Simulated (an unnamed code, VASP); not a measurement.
## Cross-check of AlAs between VASP and the unnamed code

Wanted: the spread between two codes on one cell, functional and k mesh. The cell is taken from a series of runs on this material, whose earlier steps may have relaxed, scaled, displaced or heated it; both programs get it as it stands.

Calculated with the unnamed code; plane waves, with VASP 6.6.1 beside it; PBE.

### Step 1. The structure

The structure is tetragonal, space group I-4m2 (No. 119). The conventional cell has a = 3.888 Å, b = 3.888 Å, c = 5.937 Å, α = 90.00°, β = 90.00°, γ = 90.00°. Al has 4 As at 2.45 Å nearest. Nearest to As lie 4 Al at 2.45 Å. Farther neighbours are not listed.

### Step 2. VASP: zone-centre phonons, PBE

Second derivatives magnify differences that forces hide, and they need a tight electronic threshold.

Lines of VASP's logs that name or quote its potential files are left out.

The input, INCAR:

```
SYSTEM = AlAs
PREC = Accurate
ENCUT = 500
EDIFF = 1E-08
NELM = 120
ISMEAR = 0
SIGMA = 0.01
LREAL = .FALSE.
ALGO = Normal
GGA = PE
NBANDS = 10
LORBIT = 11
LWAVE = .FALSE.
LCHARG = .FALSE.
ISIF = 2
IBRION = 8
LEPSILON = .TRUE.
LASPH = .TRUE.
GGA_COMPAT = .FALSE.
EFERMI = MIDGAP
KPAR = 2
```

The input, POSCAR:

```
AlAs
1.0
    0.0000000000      2.7494585096      2.9683233458
    2.7494585096      0.0000000000      2.9683233458
    2.7494585096      2.7494585096      0.0000000000
Al As
1 1
Direct
    0.0000000000      0.0000000000      0.0000000000
    0.7500000000      0.7500000000      0.7500000000
```

The input, KPOINTS:

```
Automatic mesh
0
Gamma
12 12 12
0 0 0
```

Potentials, in the order of the species: Al and As (PBE family, release 64).

Command:

```
$ mpirun -np 2 vasp_std
```

Numbers of over 12 decimals in the logs are rounded to 6 here.

Output:

```text
[banner, memory and clock lines left out]
running    2 mpi-ranks, on    1 nodes
 distrk:  each k-point on    1 cores,    2 groups
 distr:  one band on    1 cores,    1 groups

 POSCAR found type information on POSCAR AlAs
 POSCAR found :  2 types and       2 ions
 LDA part: xc-table for (Slater+PW92), standard interpolation
 POSCAR, INCAR and KPOINTS ok, starting setup
 FFT: planning ... GRIDC
 FFT: planning ... GRID_SOFT
 FFT: planning ... GRID
 WAVECAR not read
 entering main loop
       N       E                     dE             d eps       ncg     rms          rms(c)
DAV:   1     0.136202377416E+02    0.13620E+02   -0.29582E+03  3260   0.579E+02
DAV:   2    -0.866585937562E+01   -0.22286E+02   -0.21403E+02  4178   0.889E+01
DAV:   3    -0.955359978395E+01   -0.88774E+00   -0.88648E+00  4006   0.186E+01
DAV:   4    -0.956016188294E+01   -0.65621E-02   -0.65616E-02  3930   0.188E+00
DAV:   5    -0.956027095403E+01   -0.10907E-03   -0.10907E-03  3908   0.231E-01    0.325E+00
DAV:   6    -0.936666917787E+01    0.19360E+00   -0.35079E-01  3526   0.231E+00    0.189E+00
DAV:   7    -0.933207314641E+01    0.34596E-01   -0.17480E-01  3852   0.177E+00    0.684E-01
DAV:   8    -0.933252570970E+01   -0.45256E-03   -0.11395E-02  3518   0.541E-01    0.107E-01
DAV:   9    -0.933264803547E+01   -0.12233E-03   -0.39759E-04  3874   0.126E-01    0.613E-02
DAV:  10    -0.933276813853E+01   -0.12010E-03   -0.17270E-04  3670   0.765E-02    0.746E-03
DAV:  11    -0.933277018339E+01   -0.20449E-05   -0.20437E-05  4004   0.199E-02    0.667E-03
DAV:  12    -0.933276996308E+01    0.22031E-06   -0.16109E-06  3674   0.697E-03    0.190E-03
DAV:  13    -0.933277009348E+01   -0.13040E-06   -0.37871E-07  3770   0.297E-03    0.149E-03
DAV:  14    -0.933277008909E+01    0.43836E-08   -0.31598E-08  3682   0.854E-04
   1 F= -.93327701E+01 E0= -.93327701E+01  d E =0.000000E+00
 Linear response reoptimize wavefunctions to high precision
DAV:   1    -0.933277009402E+01   -0.49271E-08   -0.26029E-09  3642   0.260E-04
DAV:   2    -0.933277009402E+01   -0.51159E-12   -0.17111E-11  1804   0.319E-05
 Linear response G [H, r] |phi>, progress :
  Direction:   1
       N       E                     dE             d eps       ncg     rms
RMM:   1    -0.415939380296E+02   -0.41594E+02    0.60778E+01  8333   0.445E+01
RMM:   2    -0.341924367149E+02    0.74015E+01   -0.33571E+00  5356   0.112E+01
RMM:   3    -0.342024703261E+02   -0.10034E-01   -0.59496E-02  5492   0.152E+00
RMM:   4    -0.342028487143E+02   -0.37839E-03   -0.13897E-03  5810   0.257E-01
RMM:   5    -0.342028635168E+02   -0.14803E-04   -0.60815E-05  5765   0.516E-02
RMM:   6    -0.342028640880E+02   -0.57111E-06   -0.39403E-06  6001   0.118E-02
RMM:   7    -0.342028640674E+02    0.20519E-07   -0.20925E-07  5988   0.286E-03
RMM:   8    -0.342028640446E+02    0.22877E-07    0.21448E-07  6234   0.799E-04
RMM:   9    -0.342028640436E+02    0.91138E-09    0.22238E-06  5749   0.294E-04
RMM:  10    -0.342028640023E+02    0.41340E-07   -0.21469E-06  4405   0.170E-04
RMM:  11    -0.342028639759E+02    0.26393E-07    0.35761E-06  3376   0.146E-04
RMM:  12    -0.342028639789E+02   -0.30046E-08    0.31660E-06  2873   0.144E-04
RMM:  13    -0.342028640568E+02   -0.77917E-07    0.14172E-06  2324   0.144E-04
RMM:  14    -0.342028640763E+02   -0.19467E-07    0.49476E-07  2064   0.143E-04
 Linear response G [H, r] |phi>, progress :
  Direction:   2
       N       E                     dE             d eps       ncg     rms
RMM:   1    -0.352657641022E+02   -0.35266E+02    0.91685E+01  8231   0.427E+01
RMM:   2    -0.302577933177E+02    0.50080E+01   -0.27257E+00  5362   0.103E+01
RMM:   3    -0.302720134871E+02   -0.14220E-01   -0.51853E-02  5499   0.141E+00
RMM:   4    -0.302723735270E+02   -0.36004E-03   -0.11814E-03  5808   0.240E-01
RMM:   5    -0.302723947981E+02   -0.21271E-04   -0.51883E-05  5791   0.484E-02
RMM:   6    -0.302723956510E+02   -0.85289E-06   -0.20726E-06  6005   0.112E-02
RMM:   7    -0.302723957631E+02   -0.11214E-06    0.20046E-06  6009   0.271E-03
RMM:   8    -0.302723957706E+02   -0.75041E-08    0.92041E-07  6226   0.764E-04
RMM:   9    -0.302723957647E+02    0.59023E-08   -0.40407E-07  5622   0.278E-04
RMM:  10    -0.302723957842E+02   -0.19438E-07   -0.12043E-06  4346   0.162E-04
RMM:  11    -0.302723957732E+02    0.10974E-07   -0.34314E-06  3370   0.140E-04
RMM:  12    -0.302723957703E+02    0.28674E-08   -0.22987E-06  2810   0.137E-04
RMM:  13    -0.302723957704E+02   -0.26130E-10   -0.56848E-07  2356   0.136E-04
RMM:  14    -0.302723957703E+02    0.54172E-10   -0.16809E-06  2133   0.136E-04
 Linear response G [H, r] |phi>, progress :
  Direction:   3
       N       E                     dE             d eps       ncg     rms
RMM:   1    -0.386540213176E+02   -0.38654E+02    0.63543E+01  8135   0.428E+01
RMM:   2    -0.322091741654E+02    0.64448E+01   -0.29760E+00  5352   0.105E+01
RMM:   3    -0.322195438069E+02   -0.10370E-01   -0.59187E-02  5422   0.148E+00
[...]
RMM:   3    -0.116844072629E+01   -0.10193E-03   -0.17562E-04  5326   0.727E-02
RMM:   4    -0.116844255824E+01   -0.18319E-05   -0.61955E-06  5541   0.132E-02
RMM:   5    -0.116844261508E+01   -0.56847E-07   -0.27688E-07  5499   0.289E-03
RMM:   6    -0.116844261822E+01   -0.31406E-08   -0.11098E-08  5586   0.645E-04
[...]
RMM:   2    -0.116833882656E+01   -0.19472E-01   -0.12333E-02  9177   0.575E-01    0.150E+00
RMM:   3    -0.112145989544E+01    0.46879E-01   -0.40820E-02  9085   0.909E-01    0.833E-01
RMM:   4    -0.117334983141E+01   -0.51890E-01   -0.41440E-02  9151   0.980E-01    0.174E-01
RMM:   5    -0.119705342728E+01   -0.23704E-01   -0.14315E-03  9139   0.242E-01    0.259E-02
RMM:   6    -0.119771286931E+01   -0.65944E-03   -0.51476E-05  9580   0.363E-02    0.166E-02
RMM:   7    -0.119883243679E+01   -0.11196E-02   -0.23624E-05  9157   0.286E-02    0.182E-03
RMM:   8    -0.119886128929E+01   -0.28852E-04   -0.14324E-06  9841   0.386E-03    0.543E-04
RMM:   9    -0.119885554426E+01    0.57450E-05   -0.13337E-07  9547   0.172E-03    0.147E-04
RMM:  10    -0.119886035507E+01   -0.48108E-05   -0.67135E-09  9903   0.407E-04    0.743E-05
RMM:  11    -0.119885746410E+01    0.28910E-05   -0.56946E-08  8825   0.109E-04    0.118E-05
RMM:  12    -0.119885812163E+01   -0.65753E-06   -0.21057E-08  5188   0.364E-05    0.552E-06
 change of polarisation eV/A/(eV/A) component  3 :     0.760     0.165     2.171
 dielectric tensor                  component  3 :     3.063     0.664     9.753
 Linear response DOF=           4
 Linear response progress:
  Degree of freedom:   1/  4
       N       E                     dE             d eps       ncg     rms          rms(c)
RMM:   1    -0.702991096122E-02   -0.70299E-02   -0.33040E-05 23420   0.538E-01
RMM:   2    -0.587346457397E-02    0.11564E-02   -0.50027E-04 14728   0.139E-01    0.466E-02
RMM:   3    -0.580497969230E-02    0.68485E-04   -0.19297E-05 15639   0.312E-02    0.294E-02
RMM:   4    -0.574810696976E-02    0.56873E-04   -0.17372E-05 14953   0.315E-02    0.220E-03
RMM:   5    -0.573751706112E-02    0.10590E-04   -0.49272E-07 16186   0.390E-03    0.984E-04
RMM:   6    -0.573171722251E-02    0.57998E-05   -0.10190E-07 15777   0.170E-03    0.339E-04
RMM:   7    -0.573123745692E-02    0.47977E-06   -0.11651E-08 16163   0.490E-04    0.994E-05
RMM:   8    -0.573113361033E-02    0.10385E-06   -0.15008E-09 16293   0.153E-04    0.221E-05
RMM:   9    -0.573111815921E-02    0.15451E-07    0.11924E-09 16634   0.373E-05    0.708E-06
RMM:  10    -0.573110294365E-02    0.15216E-07    0.25255E-09 16669   0.129E-05    0.139E-06
RMM:  11    -0.573110740749E-02   -0.44638E-08   -0.67651E-10 17431   0.446E-06    0.550E-07
 first order change of Fermi-energy  -0.98462E-05
 force on displaced ion       1 direction 1 :  -9.415  -0.000  -0.000
 Born effective charge ion    1 direction 1 :   2.014   0.000   0.000
 Linear response progress:
  Degree of freedom:   2/  4
       N       E                     dE             d eps       ncg     rms          rms(c)
RMM:   1    -0.727084253732E-02   -0.72708E-02    0.32799E-03 13335   0.563E-01
RMM:   2    -0.620801878957E-02    0.10628E-02   -0.49137E-04  8768   0.137E-01    0.490E-02
RMM:   3    -0.616599910459E-02    0.42020E-04   -0.21285E-05  9183   0.318E-02    0.304E-02
RMM:   4    -0.615123481968E-02    0.14764E-04   -0.17450E-05  8778   0.291E-02    0.349E-03
RMM:   5    -0.613965681150E-02    0.11578E-04   -0.71380E-07  9414   0.540E-03    0.898E-04
RMM:   6    -0.613510934985E-02    0.45475E-05   -0.79849E-08  9356   0.160E-03    0.373E-04
RMM:   7    -0.613427282656E-02    0.83652E-06   -0.79092E-09  9402   0.551E-04    0.102E-04
RMM:   8    -0.613399316041E-02    0.27967E-06   -0.45554E-10  9553   0.159E-04    0.365E-05
RMM:   9    -0.613402969109E-02   -0.36531E-07    0.85736E-11  9534   0.560E-05    0.704E-06
RMM:  10    -0.613401184992E-02    0.17841E-07    0.25428E-10  9877   0.149E-05    0.274E-06
RMM:  11    -0.613401629722E-02   -0.44473E-08   -0.34996E-09  9974   0.634E-06    0.848E-07
 first order change of Fermi-energy   0.10415E+01
 force on displaced ion       1 direction 3 :   0.000   0.000  -9.933
 Born effective charge ion    1 direction 3 :   0.000   0.000   2.360
 Linear response progress:
  Degree of freedom:   3/  4
       N       E                     dE             d eps       ncg     rms          rms(c)
RMM:   1    -0.446335204338E-01   -0.44634E-01    0.83002E-02 22022   0.116E+00
RMM:   2    -0.446796471986E-01   -0.46127E-04   -0.83417E-04 15198   0.193E-01    0.838E-02
RMM:   3    -0.448926492519E-01   -0.21300E-03   -0.54223E-05 15789   0.399E-02    0.488E-02
RMM:   4    -0.453599674845E-01   -0.46732E-03   -0.49012E-05 15506   0.380E-02    0.619E-03
RMM:   5    -0.453582341295E-01    0.17334E-05   -0.15809E-06 16238   0.751E-03    0.216E-03
RMM:   6    -0.453518779945E-01    0.63561E-05   -0.24411E-08 16708   0.103E-03    0.130E-03
RMM:   7    -0.453482860547E-01    0.35919E-05   -0.12374E-08 15986   0.858E-04    0.989E-05
RMM:   8    -0.453482412220E-01    0.44833E-07    0.39744E-09 16819   0.172E-04    0.558E-05
RMM:   9    -0.453483922367E-01   -0.15101E-06    0.46237E-09 16563   0.684E-05    0.963E-06
RMM:  10    -0.453484218360E-01   -0.29599E-07    0.47248E-09 17551   0.144E-05    0.496E-06
RMM:  11    -0.453484297430E-01   -0.79070E-08    0.63241E-09 16571   0.781E-06    0.974E-07
 first order change of Fermi-energy   0.48629E-04
 force on displaced ion       2 direction 1 :  -9.414   0.000  -0.000
 Born effective charge ion    2 direction 1 :  -2.021   0.000   0.000
 Linear response progress:
  Degree of freedom:   4/  4
       N       E                     dE             d eps       ncg     rms          rms(c)
RMM:   1    -0.451288511700E-01   -0.45129E-01    0.90585E-02 12710   0.117E+00
RMM:   2    -0.452130906384E-01   -0.84239E-04   -0.87100E-04  9063   0.195E-01    0.914E-02
RMM:   3    -0.454524115283E-01   -0.23932E-03   -0.79787E-05  9200   0.453E-02    0.525E-02
RMM:   4    -0.459686251229E-01   -0.51621E-03   -0.72660E-05  9002   0.431E-02    0.728E-03
RMM:   5    -0.459686884815E-01   -0.63359E-07   -0.24656E-06  9440   0.949E-03    0.246E-03
RMM:   6    -0.459622598225E-01    0.64287E-05   -0.34063E-08  9760   0.122E-03    0.148E-03
RMM:   7    -0.459591026344E-01    0.31572E-05   -0.16855E-08  9393   0.853E-04    0.134E-04
RMM:   8    -0.459591322503E-01   -0.29616E-07   -0.13039E-09  9769   0.169E-04    0.423E-05
RMM:   9    -0.459591962841E-01   -0.64034E-07   -0.58208E-10  9603   0.788E-05    0.102E-05
RMM:  10    -0.459592058083E-01   -0.95241E-08   -0.22851E-10 10226   0.137E-05    0.634E-06
 first order change of Fermi-energy  -0.10409E+01
 force on displaced ion       2 direction 3 :  -0.000  -0.000  -9.932
 Born effective charge ion    2 direction 3 :   0.000   0.000  -2.364
 Born effective charges drift removed
 Linear response finished
```

OUTCAR, selected parts (step 2):

```text
ion  position               nearest neighbor table
   1  0.000  0.000  0.000-   2 2.45   2 2.45   2 2.45   2 2.45
   2  0.750  0.750  0.750-   1 2.45   1 2.45   1 2.45   1 2.45

  LATTYP: Found a body centered tetragonal cell.
 ALAT       =     3.8883215135
 C/A-ratio  =     1.5267890454

 Subroutine GETGRP returns: Found  8 space group operations
 (whereof  8 operations were pure point group operations)

The static configuration has the point symmetry D_2d.

 Found    163 irreducible k-points:

   k-points           NKPTS =    163   k-points in BZ     NKDIM =    163   number of bands    NBANDS=     10

   dimension x,y,z NGX =    30 NGY =   30 NGZ =   28
   dimension x,y,z NGXF=    60 NGYF=   60 NGZF=   56

   ENCUT  =  500.0 eV  36.75 Ry    6.06 a.u.   7.38  7.38  7.09*2*pi/ulx,y,z

   NELECT =       8.0000    total number of electrons

 k-points in reciprocal lattice and weights: Automatic mesh
   0.00000000  0.00000000  0.00000000       0.001
   0.08333333  0.00000000  0.00000000       0.005
   0.16666667  0.00000000  0.00000000       0.005
   0.25000000  0.00000000  0.00000000       0.005
   0.33333333  0.00000000  0.00000000       0.005
   0.41666667  0.00000000  0.00000000       0.005
   0.50000000  0.00000000  0.00000000       0.002
   0.08333333  0.08333333  0.00000000       0.001
   0.16666667  0.08333333  0.00000000       0.005
[...]
-0.33333333  0.16666667  0.50000000       0.002
  -0.25000000  0.25000000  0.50000000       0.001

 average (electrostatic) potential at core
       1 -76.0892       2 -49.4727

  Total        1.4175687      1.4175687      0.0611340      0.0000000      0.0000000      0.0000000
  in kB       50.6079963     50.6079963      2.1825166      0.0000000      0.0000000      0.0000000
  external PRESSURE =      34.4661697 kB  Pullay stress =       0.0000000 kB

  energy-cutoff  :      500.00
  volume of cell :       44.88
      direct lattice vectors                 reciprocal lattice vectors
     0.000000000  2.749458510  2.968323346    -0.181853990  0.181853990  0.168445261
     2.749458510  0.000000000  2.968323346     0.181853990 -0.181853990  0.168445261
     2.749458510  2.749458510  0.000000000     0.181853990  0.181853990 -0.168445261

 POSITION                                       TOTAL-FORCE (eV/Angst)
 -----------------------------------------------------------------------------------
      0.00000      0.00000      0.00000        -0.000000     -0.000000      0.000000
      4.12419      4.12419      4.45249         0.000000      0.000000     -0.000000
 -----------------------------------------------------------------------------------
    total drift:                               -0.000000     -0.000000      0.000001

 MACROSCOPIC STATIC DIELECTRIC TENSOR (including local field effects in DFT)
 ------------------------------------------------------
           9.304439     0.000000    -0.000000
           0.000000     9.304439    -0.000000
           0.000000    -0.000000     9.753051
 ------------------------------------------------------

 PIEZOELECTRIC TENSOR (including local field effects)  for field in x, y, z        (C/m^2)
          XX          YY          ZZ          XY          YZ          ZX
  --------------------------------------------------------------------------------
  x     0.00000     0.00000     0.00000     0.00000     0.67524     0.00000
  y     0.00000     0.00000     0.00000     0.00000     0.00000     0.67524
  z     0.00000     0.00000     0.00000     0.62640     0.00000     0.00000

 BORN EFFECTIVE CHARGES (including local field effects) (in |e|, cummulative output)
 ---------------------------------------------------------------------------------
 ion    1
    1     2.01811     0.00000     0.00000
    2     0.00000     2.01811     0.00000
    3     0.00000     0.00000     2.36195
 ion    2
    1    -2.01811     0.00000     0.00000
    2     0.00000    -2.01811     0.00000
    3     0.00000     0.00000    -2.36195

 Eigenvectors and eigenvalues of the dynamical matrix
 ----------------------------------------------------

   1 f  =   11.062390 THz    69.507047 2PiTHz  369.001613 cm-1    45.750349 meV
             X         Y         Z           dx          dy          dz
      0.000000  0.000000  0.000000     0.000000    0.000000   -0.857464
      4.124188  4.124188  4.452485     0.000000    0.000000    0.514544

   2 f  =   10.770028 THz    67.670084 2PiTHz  359.249474 cm-1    44.541238 meV
             X         Y         Z           dx          dy          dz
      0.000000  0.000000  0.000000    -0.857469    0.000000    0.000000
      4.124188  4.124188  4.452485     0.514535    0.000000    0.000000

   3 f  =   10.770028 THz    67.670084 2PiTHz  359.249474 cm-1    44.541238 meV
             X         Y         Z           dx          dy          dz
      0.000000  0.000000  0.000000     0.000000   -0.857469   -0.000000
      4.124188  4.124188  4.452485     0.000000    0.514535    0.000000

   4 f/i=    0.000194 THz     0.001220 2PiTHz    0.006478 cm-1     0.000803 meV
             X         Y         Z           dx          dy          dz
      0.000000  0.000000  0.000000     0.000000   -0.000000    0.514544
      4.124188  4.124188  4.452485     0.000000   -0.000000    0.857464

   5 f/i=    0.000309 THz     0.001943 2PiTHz    0.010317 cm-1     0.001279 meV
             X         Y         Z           dx          dy          dz
      0.000000  0.000000  0.000000    -0.514535    0.000000    0.000000
      4.124188  4.124188  4.452485    -0.857469    0.000000    0.000000

   6 f/i=    0.000309 THz     0.001943 2PiTHz    0.010317 cm-1     0.001279 meV
             X         Y         Z           dx          dy          dz
      0.000000  0.000000  0.000000     0.000000   -0.514535   -0.000000
      4.124188  4.124188  4.452485     0.000000   -0.857469   -0.000000

 MACROSCOPIC STATIC DIELECTRIC TENSOR IONIC CONTRIBUTION
 ------------------------------------------------------
           1.744303     0.000000     0.000000
           0.000000     1.744303     0.000000
           0.000000     0.000000     2.264659
 ------------------------------------------------------

 ELASTIC MODULI CONTR FROM IONIC RELAXATION (kBar)
 Direction    XX          YY          ZZ          XY          YZ          ZX
 --------------------------------------------------------------------------------
 XX           0.0000      0.0000      0.0000      0.0000      0.0000      0.0000
 YY           0.0000      0.0000      0.0000      0.0000      0.0000      0.0000
 ZZ           0.0000      0.0000      0.0000      0.0000      0.0000      0.0000
 XY           0.0000      0.0000      0.0000   -250.7889      0.0000      0.0000
 YZ           0.0000      0.0000      0.0000      0.0000   -284.6103      0.0000
 ZX           0.0000      0.0000      0.0000      0.0000      0.0000   -271.0402
 --------------------------------------------------------------------------------

 PIEZOELECTRIC TENSOR IONIC CONTR  for field in x, y, z        (C/m^2)
          XX          YY          ZZ          XY          YZ          ZX
  --------------------------------------------------------------------------------
  x     0.00000     0.00000     0.00000     0.00000    -0.66299     0.00000
  y     0.00000     0.00000     0.00000     0.00000     0.00000    -0.64699
  z     0.00000     0.00000     0.00000    -0.70913     0.00000     0.00000
```

The dielectric response converges more slowly with the mesh than energies do, so tensor and charges may still move on a finer one.

(Part 1 of 2 ends here.)

[Lines on the potential files, build, host, timing and source positions are cut from VASP's logs without a mark.]

[Logs are printed without paths, hosts, clocks, repeated set-up lines and the standing remarks that a program may print on its own settings, such as how far it seeks lower states.]

[Hosts, paths, dates, database ids (printed as entryN), source tags and the programs' standing remarks are cut or masked in the printed files.]

[VASP runs that did not converge can be left out without a line of their own.]
